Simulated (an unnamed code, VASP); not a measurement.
# Cross-check of AlAs between VASP and the unnamed code, part 2 of 2

One calculation is typed for both programs; each brings its own data sets and cutoff. How far apart do they land? The cell is a member of a volume series, scaled by 0.985 from a relaxed one, so a pressure remains. Other levels of theory on this material are compared in a session of their own.

VASP 6.6.1 and the unnamed code.

So far. Step 2 (unnamed code: single point, PBE, volume scaled by 0.985): The run ends at a pressure of 0.90 GPa.

## 5. The unnamed code: single point, RPBE, volume scaled by 0.985

Level of this step: the unnamed code beside VASP: Kohn-Sham DFT, plane waves, RPBE (unnamed code).

A single point gives forces, pressure and levels at one fixed geometry, so differences don't come from the geometry; what else differs is listed under the comparison. The cell compared in this pair holds 47.39 Å³, against 46.39 Å³ for the pair before.

The cell is a member of a volume series, scaled by 0.985 from a relaxed one, so a pressure remains.

Contents of input.yaml:

```yaml
crystal:
  lattice:
    - [0.0, 2.87219515, 2.87219515]
    - [2.87219515, 0.0, 2.87219515]
    - [2.87219515, 2.87219515, 0.0]
  atoms:
    - { symbol: As, position: [0.75, 0.75, 0.75] }
    - { symbol: Al, position: [0.0, 0.0, 0.0] }
hamiltonian:
  xc: rpbe
  pseudopotentials: { kind: paw }
kpoints:
  mp_grid: { grid: [6, 6, 6] }
scf:
  occupations: { method: gaussian, width: 0.03 }
  n_extra_bands: 4
output:
  forces: true
  stress: true
  eigenvalues: true
  write_density: true
  write_potential: true
  elf: true
  volumetric_format: npy
```

Run with:

```
> dft run input.yaml --threads 2 --pin off --max-ram 4608MiB --backend cpu --events-out ev --progress --plain --runs-dir out
```

Numbers of over 12 decimals in the logs are rounded to 6 here.

Log:

```text
[...]
Crystal: 2 atoms, lattice volume = 47.388 Å³
Basis set: ecut = 420 eV, 941 PW (Γ), exchange–correlation on 60×60×60 points (8 copies of the dense FFT grid, shifted against one another)
Bands: 13, of which v1, the nominal top of the filled ones, is band 9 counted from 1 (8 counted from 0)
Symmetry: 24 space group operations
[...]
k-points: 16 of 216 (time reversal used)
[...]
P = ⅓ Tr σ = 0.9453 GPa (9.453 kbar)
--- Band table (eV; the first three rows and the last of 16) ---
  k-point 0: bands = [... 5 lower, -5.5958, 5.9934, 5.9934, 5.9934, 7.8366, 10.2437, 10.2437, 10.2437]
  k-point 1: bands = [... 5 lower, -5.3434, 3.9539, 5.7430, 5.7430, 8.6839, 10.6642, 10.6642, 11.0718]
  k-point 2: bands = [... 5 lower, -4.7107, 1.6689, 5.3584, 5.3584, 8.2918, 10.8346, 10.8346, 13.3872]
  k-point 15: bands = [... 5 lower, -3.7498, 0.9651, 3.2292, 3.4638, 9.2383, 10.0963, 12.9962, 13.6904]
[key lines of the parts left out:]
SCF converged after 6 iterations
Free energy (F): -5403.418595 eV
Fermi energy:    6.791817 eV
```

Elapsed: 1.7 s, on 2 threads of Arm Neoverse N1, shared host; peak memory 0.27 GiB; 2.8 s of CPU time.

The run ends at a pressure of 0.95 GPa.

## 6. VASP: single point, RPBE, volume scaled by 0.985

The same cell, functional, mesh and smearing now go to VASP, with its own data sets and cutoff.

The input asks for a relaxation, which ended at its first step since no free force or stress exceeded the threshold; so it serves as a single point.

Contents of INCAR:

```
SYSTEM = AlAs
PREC = Accurate
ENCUT = 450
EDIFF = 1E-06
NELM = 100
ISMEAR = 0
SIGMA = 0.03
LREAL = .FALSE.
ALGO = Normal
GGA = RP
NBANDS = 10
LORBIT = 11
LWAVE = .FALSE.
LCHARG = .FALSE.
KPAR = 8
IBRION = 2
NSW = 30
ISIF = 4
EDIFFG = -0.01
```

Contents of POSCAR:

```
AlAs
1.0
    0.0000000000      2.8721951511      2.8721951511
    2.8721951511      0.0000000000      2.8721951511
    2.8721951511      2.8721951511      0.0000000000
As Al
1 1
Direct
    0.7500000000      0.7500000000      0.7500000000
    0.0000000000      0.0000000000      0.0000000000
```

Contents of KPOINTS:

```
Automatic mesh
0
Gamma
6 6 6
0 0 0
```

The projector-augmented-wave data sets are As and Al (PBE family, release 64).

Run with:

```
> mpirun -np 8 vasp_std
```

Log:

```text
[banner, memory and clock lines left out]
running    8 mpi-ranks, on    1 nodes
[...]
[... a notice as in an earlier step ...]

|                                                                             |
|               ----> ADVICE to this user running VASP <----                  |
|                                                                             |
|     You enforced a specific xc type in the INCAR file but a different       |
|     [... a line on the potential file left out ...]
|     I HOPE YOU KNOW WHAT YOU ARE DOING!                                     |
|                                                                             |

 LDA part: xc-table for (Slater+PW92), standard interpolation
 POSCAR, INCAR and KPOINTS ok, starting setup
[...]
entering main loop
       N       E                     dE             d eps       ncg     rms          rms(c)
DAV:   1     0.124332849066E+02    0.12433E+02   -0.26429E+03   320   0.516E+02
DAV:   2    -0.814896927562E+01   -0.20582E+02   -0.20065E+02   440   0.854E+01
DAV:   3    -0.897103955205E+01   -0.82207E+00   -0.82038E+00   396   0.171E+01
DAV:   4    -0.897836237370E+01   -0.73228E-02   -0.73225E-02   374   0.192E+00
[...]
DAV:  11    -0.880791627521E+01    0.22918E-05   -0.37721E-05   386   0.257E-02    0.682E-03
DAV:  12    -0.880792111759E+01   -0.48424E-05   -0.86654E-06   348   0.174E-02    0.500E-03
DAV:  13    -0.880792122646E+01   -0.10887E-06   -0.24549E-06   354   0.755E-03
   1 F= -.88079212E+01 E0= -.88079212E+01  d E =-.880792E+01
[...]
reached required accuracy - stopping structural energy minimisation
```

OUTCAR, selected parts (step 6):

```text
  Total        0.2970603      0.2970603      0.2970603     -0.0000000      0.0000000     -0.0000000
  in kB       10.0434600     10.0434600     10.0434600     -0.0000000      0.0000000     -0.0000000
  external PRESSURE =      10.0434600 kB  Pullay stress =       0.0000000 kB

 POSITION                                       TOTAL-FORCE (eV/Angst)
 -----------------------------------------------------------------------------------
      4.30829      4.30829      4.30829        -0.000000     -0.000000      0.000000
      0.00000      0.00000      0.00000         0.000000      0.000000     -0.000000
 -----------------------------------------------------------------------------------
    total drift:                                0.000000      0.000000      0.000000

  FREE ENERGIE OF THE ION-ELECTRON SYSTEM (eV)
  ---------------------------------------------------
  free  energy   TOTEN  =        -8.8079212265 eV

  energy  without entropy=       -8.8079212265  energy(sigma->0) =       -8.80792123

[... 2 parts as in an earlier step ...]

[... 2 further parts left out ...]
[key lines of the parts left out:]
E-fermi :   3.8094
```

## 7. Comparison

What differs besides the data sets and the points named for the pairs above, as far as they apply: the unnamed code makes its cores anew for this functional, VASP keeps those of its PBE data sets. Total energies have different zeros and are not compared.

The two programs side by side:

```csv
quantity,unnamed code,VASP,difference
pressure (GPa),0.95,1.00,-0.06
gap on the k mesh (eV),1.597,1.589,+0.008
```

A gap on the mesh is an upper bound, since the band edges may lie between its points. The unnamed code's pressure holds a Pulay correction of 0.03 GPa; VASP's holds none.

## 8. What came out

```json
{"difference in gap on the k mesh (single point, PBE, volume scaled by 0.985)": "0.0098 eV", "difference in gap on the k mesh (single point, RPBE, volume scaled by 0.985)": "0.0076 eV"}
```

What this shows: The difference in gap on the k mesh is 0.0098 eV (single point, PBE, volume scaled by 0.985), within the 0.08 eV picked in this series as the mark of a large difference. 6 further runs of this series are not shown here. How closely two codes agree says nothing of how well the functional describes the real material.

[Lines on the potential files, build, host, timing and source positions are cut from VASP's logs without a mark.]

[Logs are printed without paths, hosts, clocks, repeated set-up lines and the standing remarks that a program may print on its own settings, such as how far it seeks lower states.]

[Hosts, paths, dates, database ids (printed as entryN), source tags and the programs' standing remarks are cut or masked in the printed files.]
